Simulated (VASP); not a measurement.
Consider the following.

```
PbS
1.0
    0.00000     3.00191     3.00191
    3.00191     0.00000     3.00191
    3.00191     3.00191     0.00000
Pb S
1 1
Cartesian
  0.00000   0.00000   0.00000
  3.00191   3.00191   3.00191
```

Computed with PBE GGA, VASP's PBE PAW potentials (set 64) (plane waves; VASP 6.6.1). Settings: 530 eV cut-off, 7×7×7 Γ-centred mesh, Gaussian smearing of 0.050 eV, potentials Pb_d S.

**Question.** Give the elastic stiffness tensor with the ions relaxed (GPa, in the frame of the cell).

**Answer.** 
```tsv
	xx	yy	zz	yz	xz	xy
xx	126	16.6	16.6	0.0	0.0	0.0
yy	16.6	126	16.6	0.0	0.0	0.0
zz	16.6	16.6	126	0.0	0.0	0.0
yz	0.0	0.0	0.0	20.1	0.0	0.0
xz	0.0	0.0	0.0	0.0	20.1	0.0
xy	0.0	0.0	0.0	0.0	0.0	20.1
```

**Question.** Predict the Hill bulk modulus, Hill shear modulus, Young's modulus, Poisson's ratio.

**Answer.** 
```
Item                  Result
------------------  --------
Hill bulk modulus   53.1 GPa
Hill shear modulus  30.5 GPa
Young's modulus     76.8 GPa
Poisson's ratio        0.259
```

Measured: C11 126 GPa (computed value off by -0.0 %), C12 16.2 GPa (computed value off by +2.1 %), C44 17.1 GPa (computed value off by +17.9 %), as given by Oses et al., (2018), arXiv:1811.08464. The calculation is for a static lattice, while the measured C11, C12, C44 hold thermal and zero-point effects, which are part of the difference.

The compound is PbS in the rock salt structure. It was relaxed first.
